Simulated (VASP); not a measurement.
**Nb3Sn: molecular dynamics**

How do the atoms of Nb3Sn move at these temperatures? The start is a cell from a database of measured crystal structures.

Calculated with VASP 6.6.1; PBE; plane waves and PAW (Sn, Nb_pv).

### 1. The structure

It takes space group Pm-3n (No. 223, cubic). The conventional cell has a = 5.282 Å, b = 5.282 Å, c = 5.282 Å, α = 90.00°, β = 90.00°, γ = 90.00°. Sn has 12 Nb at 2.95 Å nearest. Nearest to Nb lie 2 Nb at 2.64 Å and 4 Sn at 2.95 Å. Farther neighbours are not listed.

### 2. Relax the host

The later steps need the crystal at this functional's own lattice; a raised cutoff keeps the stress reliable while the cell changes.

The input, INCAR:

```
SYSTEM = Nb3Sn
PREC = Accurate
ENCUT = 350
EDIFF = 1E-06
NELM = 120
ISMEAR = 1
SIGMA = 0.15
LREAL = .FALSE.
ALGO = Normal
GGA = PE
NBANDS = 45
LASPH = .TRUE.
LORBIT = 11
LWAVE = .FALSE.
LCHARG = .FALSE.
KPAR = 4
IBRION = 2
NSW = 40
ISIF = 3
EDIFFG = -0.02
POTIM = 0.4
```

The input, POSCAR:

```
Nb3Sn
1.0
    5.2821000000      0.0000000000      0.0000000000
    0.0000000000      5.2821000000      0.0000000000
    0.0000000000      0.0000000000      5.2821000000
Sn Nb
2 6
Direct
    0.5000000000      0.5000000000      0.5000000000
    0.0000000000      0.0000000000      0.0000000000
    0.0000000000      0.5000000000      0.2500000000
    0.0000000000      0.5000000000      0.7500000000
    0.5000000000      0.2500000000      0.0000000000
    0.7500000000      0.0000000000      0.5000000000
    0.5000000000      0.7500000000      0.0000000000
    0.2500000000      0.0000000000      0.5000000000
```

The input, KPOINTS:

```
Automatic mesh
0
Gamma
5 5 5
0 0 0
```

PAW data sets: Sn and Nb_pv (PBE family, release 64).

Command:

```
mpirun -np 4 vasp_std
```

The log of the run:

```text
[banner, memory and clock lines left out]
running    4 mpi-ranks, on    1 nodes
 distrk:  each k-point on    1 cores,    4 groups
 distr:  one band on    1 cores,    1 groups

 POSCAR found type information on POSCAR SnNb
 POSCAR found :  2 types and       8 ions
 LDA part: xc-table for (Slater+PW92), standard interpolation
 POSCAR, INCAR and KPOINTS ok, starting setup
 FFT: planning ... GRIDC
 FFT: planning ... GRID_SOFT
 FFT: planning ... GRID
 WAVECAR not read
 entering main loop
       N       E                     dE             d eps       ncg     rms          rms(c)
DAV:   1     0.769740108461E+03    0.76974E+03   -0.29535E+04   940   0.129E+03
DAV:   2    -0.831481758440E+01   -0.77805E+03   -0.76366E+03   921   0.691E+02
DAV:   3    -0.683671002604E+02   -0.60052E+02   -0.57267E+02  1512   0.150E+02
DAV:   4    -0.727223693211E+02   -0.43553E+01   -0.41593E+01  1456   0.396E+01
DAV:   5    -0.729443197051E+02   -0.22195E+00   -0.21795E+00  1496   0.743E+00    0.422E+01
DAV:   6    -0.700949072559E+02    0.28494E+01   -0.63762E+00  1400   0.175E+01    0.180E+01
DAV:   7    -0.695304176890E+02    0.56449E+00   -0.17092E+00  1328   0.944E+00    0.242E+00
DAV:   8    -0.694887300678E+02    0.41688E-01   -0.15323E-01  1296   0.224E+00    0.383E-01
DAV:   9    -0.694881909769E+02    0.53909E-03   -0.99003E-03  1320   0.657E-01    0.173E-01
DAV:  10    -0.694881373152E+02    0.53662E-04   -0.78074E-04  1304   0.189E-01    0.469E-02
DAV:  11    -0.694881668050E+02   -0.29490E-04   -0.69470E-05  1472   0.570E-02    0.246E-02
DAV:  12    -0.694881620989E+02    0.47061E-05   -0.10532E-05  1040   0.144E-02    0.346E-03
DAV:  13    -0.694881622689E+02   -0.17000E-06   -0.61676E-07   824   0.643E-03
   1 F= -.69488162E+02 E0= -.69476591E+02  d E =-.694882E+02
 curvature:   0.00 expect dE= 0.000E+00 dE for cont linesearch  0.000E+00
 trial: gam= 0.00000 g(F)=  0.103E-50 g(S)=  0.315E+00 ort = 0.000E+00 (trialstep = 0.100E+01)
 search vector abs. value=  0.315E+00
 bond charge predicted
       N       E                     dE             d eps       ncg     rms          rms(c)
DAV:   1    -0.713865794188E+02   -0.18984E+01   -0.53533E+01   905   0.543E+01    0.127E+01
DAV:   2    -0.697573937068E+02    0.16292E+01   -0.37894E+00  1115   0.160E+01    0.554E+00
DAV:   3    -0.694778826600E+02    0.27951E+00   -0.24620E+00  1299   0.110E+01    0.332E+00
DAV:   4    -0.694575122156E+02    0.20370E-01   -0.67809E-02  1304   0.195E+00    0.216E+00
DAV:   5    -0.694448012588E+02    0.12711E-01   -0.13159E-01  1128   0.100E+00    0.994E-01
DAV:   6    -0.694460546191E+02   -0.12534E-02   -0.10377E-02  1232   0.659E-01    0.108E+00
DAV:   7    -0.694455955671E+02    0.45905E-03   -0.47035E-03  1480   0.411E-01    0.344E-01
DAV:   8    -0.694454717392E+02    0.12383E-03   -0.37648E-04  1232   0.986E-02    0.102E-01
DAV:   9    -0.694454728779E+02   -0.11387E-05   -0.30754E-05  1264   0.291E-02    0.834E-02
DAV:  10    -0.694454671816E+02    0.56963E-05   -0.21817E-05  1176   0.289E-02    0.519E-03
DAV:  11    -0.694454671537E+02    0.27907E-07   -0.76516E-07   704   0.771E-03
   2 F= -.69445467E+02 E0= -.69431502E+02  d E =0.426951E-01
 trial-energy change:    0.042695  1 .order    0.034140   -0.315167    0.383447
 step:   0.4331(harm=  0.4511)  dis= 0.00000  next Energy=   -69.555716 (dE=-0.676E-01)
 bond charge predicted
       N       E                     dE             d eps       ncg     rms          rms(c)
DAV:   1    -0.701766528243E+02   -0.73119E+00   -0.16453E+01   988   0.289E+01    0.995E+00
DAV:   2    -0.696464775333E+02    0.53018E+00   -0.14769E+00  1108   0.111E+01    0.220E+00
DAV:   3    -0.695591514022E+02    0.87326E-01   -0.44769E-01  1272   0.450E+00    0.142E+00
DAV:   4    -0.695563737847E+02    0.27776E-02   -0.46503E-02  1246   0.102E+00    0.429E-01
DAV:   5    -0.695554682734E+02    0.90551E-03   -0.11058E-02  1296   0.776E-01    0.203E-01
DAV:   6    -0.695548079498E+02    0.66032E-03   -0.22926E-03  1451   0.245E-01    0.641E-02
DAV:   7    -0.695547350982E+02    0.72852E-04   -0.61158E-04  1368   0.155E-01    0.106E-02
DAV:   8    -0.695547298207E+02    0.52774E-05   -0.26695E-05  1368   0.317E-02    0.655E-03
DAV:   9    -0.695547278775E+02    0.19432E-05   -0.20461E-06   840   0.821E-03    0.268E-03
DAV:  10    -0.695547275002E+02    0.37730E-06   -0.28112E-07   624   0.534E-03
   3 F= -.69554728E+02 E0= -.69541791E+02  d E =-.665652E-01
 curvature:  -0.23 expect dE=-0.435E-05 dE for cont linesearch -0.435E-05
 trial: gam= 0.00000 g(F)=  0.338E-50 g(S)=  0.193E-04 ort =-0.247E-02 (trialstep = 0.887E+00)
 search vector abs. value=  0.193E-04
 reached required accuracy - stopping structural energy minimisation
```

The job ended after 17 s (4 MPI ranks of Intel Xeon 6975P-C (Granite Rapids), shared host; peak memory 0.76 GiB).

The logs omit lines about the potential files and the build; timing stands in the text.

Parts of OUTCAR (step 2):

```text
ion  position               nearest neighbor table
   1  0.500  0.500  0.500-   3 2.95   4 2.95   5 2.95   6 2.95   7 2.95   8 2.95   5 2.95   7 2.95
                             6 2.95   8 2.95   3 2.95   4 2.95
   2  0.000  0.000  0.000-   3 2.95   4 2.95   5 2.95   6 2.95   7 2.95   8 2.95   6 2.95   8 2.95
                             3 2.95   4 2.95   5 2.95   7 2.95
   3  0.000  0.500  0.250-   4 2.64   4 2.64   1 2.95   2 2.95   2 2.95   1 2.95   8 3.23   5 3.23
                             6 3.23   6 3.23   8 3.23   7 3.23   5 3.23   7 3.23
   4  0.000  0.500  0.750-   3 2.64   3 2.64   1 2.95   2 2.95   2 2.95   1 2.95   8 3.23   5 3.23
                             6 3.23   6 3.23   8 3.23   7 3.23   5 3.23   7 3.23
   5  0.500  0.250  0.000-   7 2.64   7 2.64   1 2.95   1 2.95   2 2.95   2 2.95   6 3.23   8 3.23
                             8 3.23   6 3.23   3 3.23   4 3.23   3 3.23   4 3.23
   6  0.750  0.000  0.500-   8 2.64   8 2.64   1 2.95   2 2.95   1 2.95   2 2.95   5 3.23   7 3.23
                             5 3.23   7 3.23   3 3.23   3 3.23   4 3.23   4 3.23
   7  0.500  0.750  0.000-   5 2.64   5 2.64   1 2.95   1 2.95   2 2.95   2 2.95   6 3.23   8 3.23
                             8 3.23   6 3.23   3 3.23   4 3.23   3 3.23   4 3.23
   8  0.250  0.000  0.500-   6 2.64   6 2.64   1 2.95   2 2.95   1 2.95   2 2.95   5 3.23   7 3.23
                             7 3.23   5 3.23   3 3.23   3 3.23   4 3.23   4 3.23

  LATTYP: Found a simple cubic cell.
 ALAT       =     5.2821000000

 Subroutine GETGRP returns: Found 48 space group operations
 (whereof 24 operations were pure point group operations)

The static configuration has the point symmetry T_h .
 The point group associated with its full space group is O_h .

 Found     10 irreducible k-points:

   k-points           NKPTS =     10   k-points in BZ     NKDIM =     10   number of bands    NBANDS=     45

   dimension x,y,z NGX =    32 NGY =   32 NGZ =   32
   dimension x,y,z NGXF=    64 NGYF=   64 NGZF=   64

   ENCUT  =  350.0 eV  25.72 Ry    5.07 a.u.   8.06  8.06  8.06*2*pi/ulx,y,z

   NELECT =      74.0000    total number of electrons

 k-points in reciprocal lattice and weights: Automatic mesh
   0.00000000  0.00000000  0.00000000       0.008
   0.20000000  0.00000000  0.00000000       0.048
   0.40000000  0.00000000  0.00000000       0.048
   0.20000000  0.20000000  0.00000000       0.096
   0.40000000  0.20000000  0.00000000       0.192
   0.40000000  0.40000000  0.00000000       0.096
   0.20000000  0.20000000  0.20000000       0.064
   0.40000000  0.20000000  0.20000000       0.192
   0.40000000  0.40000000  0.20000000       0.192
   0.40000000  0.40000000  0.40000000       0.064

 average (electrostatic) potential at core
       1 -42.8062       2 -42.8062       3 -34.6747       4 -34.6747       5 -34.6747
       6 -34.6747       7 -34.6747       8 -34.6747

 E-fermi :   5.6204

 k-point     1 :       0.0000    0.0000    0.0000
  band No.  band energies     occupation
    ...
     34       5.1134      2.00002
     35       5.1134      2.00002
     36       5.1134      2.00002
     37       5.5823      1.41473
     38       5.5823      1.41473
     39       7.9474     -0.00000
     40       7.9474     -0.00000
     41       7.9474     -0.00000
     42       8.0637     -0.00000
     43       8.9771      0.00000
    ...

 k-point     2 :       0.2000    0.0000    0.0000
  band No.  band energies     occupation
    ...
     34       5.0865      2.00001
     35       5.1611      2.00013
     36       5.1611      2.00013
     37       5.6440      0.73690
     38       5.6597      0.57265
     39       7.5464     -0.00000
     40       7.8279     -0.00000
     41       7.8279     -0.00000
     42       8.4783     -0.00000
     43       8.5835     -0.00000
    ...

 k-point     3 :       0.4000    0.0000    0.0000
  band No.  band energies     occupation
    ...
     34       4.8666      2.00000
     35       4.8666      2.00000
     36       4.9552      2.00000
     37       5.2550      2.00307
     38       5.5275      1.85671
     39       6.8149     -0.00000
     40       7.7612     -0.00000
     41       7.7612     -0.00000
     42       7.8120     -0.00000
     43       8.2737     -0.00000
    ...

  Total       -0.0365073     -0.0365073     -0.0365073     -0.0000000      0.0000000     -0.0000000
  in kB       -0.3855035     -0.3855035     -0.3855035     -0.0000000      0.0000000     -0.0000000
  external PRESSURE =      -0.3855035 kB  Pullay stress =       0.0000000 kB

  energy-cutoff  :      350.00
  volume of cell :      151.73
      direct lattice vectors                 reciprocal lattice vectors
     5.333600623 -0.000000000 -0.000000000     0.187490604 -0.000000000 -0.000000000
     0.000000000  5.333600623 -0.000000000     0.000000000  0.187490604 -0.000000000
     0.000000000  0.000000000  5.333600623     0.000000000  0.000000000  0.187490604

 POSITION                                       TOTAL-FORCE (eV/Angst)
 -----------------------------------------------------------------------------------
      2.66680      2.66680      2.66680        -0.000000     -0.000000      0.000000
      0.00000      0.00000      0.00000        -0.000000     -0.000000      0.000000
      0.00000      2.66680      1.33340        -0.000000     -0.000000      0.000000
      0.00000      2.66680      4.00020        -0.000000      0.000000      0.000000
      2.66680      1.33340     -0.00000        -0.000000     -0.000000     -0.000000
      4.00020      0.00000      2.66680         0.000000      0.000000     -0.000000
      2.66680      4.00020     -0.00000         0.000000      0.000000      0.000000
      1.33340      0.00000      2.66680        -0.000000     -0.000000     -0.000000
 -----------------------------------------------------------------------------------
    total drift:                                0.000000     -0.000000     -0.000000

  FREE ENERGIE OF THE ION-ELECTRON SYSTEM (eV)
  ---------------------------------------------------
  free  energy   TOTEN  =       -69.5547275002 eV

  energy  without entropy=      -69.5159180352  energy(sigma->0) =      -69.54179101

 reached required accuracy - stopping structural energy minimisation

 total charge
# of ion       s       p       d       tot
------------------------------------------
    1        1.318   2.073   0.248   3.639
    2        1.318   2.073   0.248   3.639
    3        0.356   6.290   3.065   9.710
    4        0.356   6.290   3.065   9.710
    5        0.356   6.290   3.065   9.710
    6        0.356   6.290   3.065   9.710
    7        0.356   6.290   3.065   9.710
    8        0.356   6.290   3.065   9.710
--------------------------------------------------
tot          4.768  41.888  18.884  65.541

[... 3 further parts left out ...]
```

The k-mesh is coarse for a metal. The data set Sn keeps the semicore shell frozen, which is cheaper and a little less accurate. The run keeps the 48 symmetry operations of its start, so it cannot find a distortion of lower symmetry.

The steps of the relaxation:

| step | energy less that of the first step (eV) | largest force (eV/Å) | pressure (GPa) | volume (Å³) |
| --- | --- | --- | --- | --- |
| 1 | 0.0000 | 0.0000 | 5.07 | 147.37 |
| 2 | 0.0427 | 0.0000 | -5.77 | 157.55 |
| 3 | -0.0666 | 0.0000 | -0.04 | 151.73 |

| conventional cell, symmetrised | before | after | change |
| --- | --- | --- | --- |
| a (Å) | 5.282 | 5.334 | +1.0 % |
| b (Å) | 5.282 | 5.334 | +1.0 % |
| c (Å) | 5.282 | 5.334 | +1.0 % |
| volume (Å³/atom) | 18.42 | 18.97 | +3.0 % |

The relaxed structure:

```xyz
8
Lattice="5.3336 0.0000 0.0000 0.0000 5.3336 0.0000 0.0000 0.0000 5.3336" Properties=species:S:1:pos:R:3 pbc="T T T"
Sn    2.6668    2.6668    2.6668
Sn    0.0000    0.0000    0.0000
Nb    0.0000    2.6668    1.3334
Nb    0.0000    2.6668    4.0002
Nb    2.6668    1.3334    0.0000
Nb    4.0002    0.0000    2.6668
Nb    2.6668    4.0002    0.0000
Nb    1.3334    0.0000    2.6668
```

Numbers from this step:

```
electronic cycles                               : 34
electrons                                       : 74
free energy (TOTEN)                             : -69.5547 eV
energy at zero smearing                         : -69.5418 eV
Fermi energy                                    : 5.620 eV
labelled metallic, from the levels on this mesh : yes
```

The run ended after 3 ionic steps, 0.067 eV below its first step, once forces and stress met EDIFFG = -0.02.

(Part 1 of 3 ends here.)

[Lines on the potential files, build, host, timing and source positions are cut from VASP's logs without a mark.]

[Logs are printed without paths, hosts, clocks, repeated set-up lines and the standing remarks that a program may print on its own settings, such as how far it seeks lower states.]

[Hosts, paths, dates, database ids (printed as entryN), source tags and the programs' standing remarks are cut or masked in the printed files.]

[Runs that stopped without an error message from VASP are left out.]
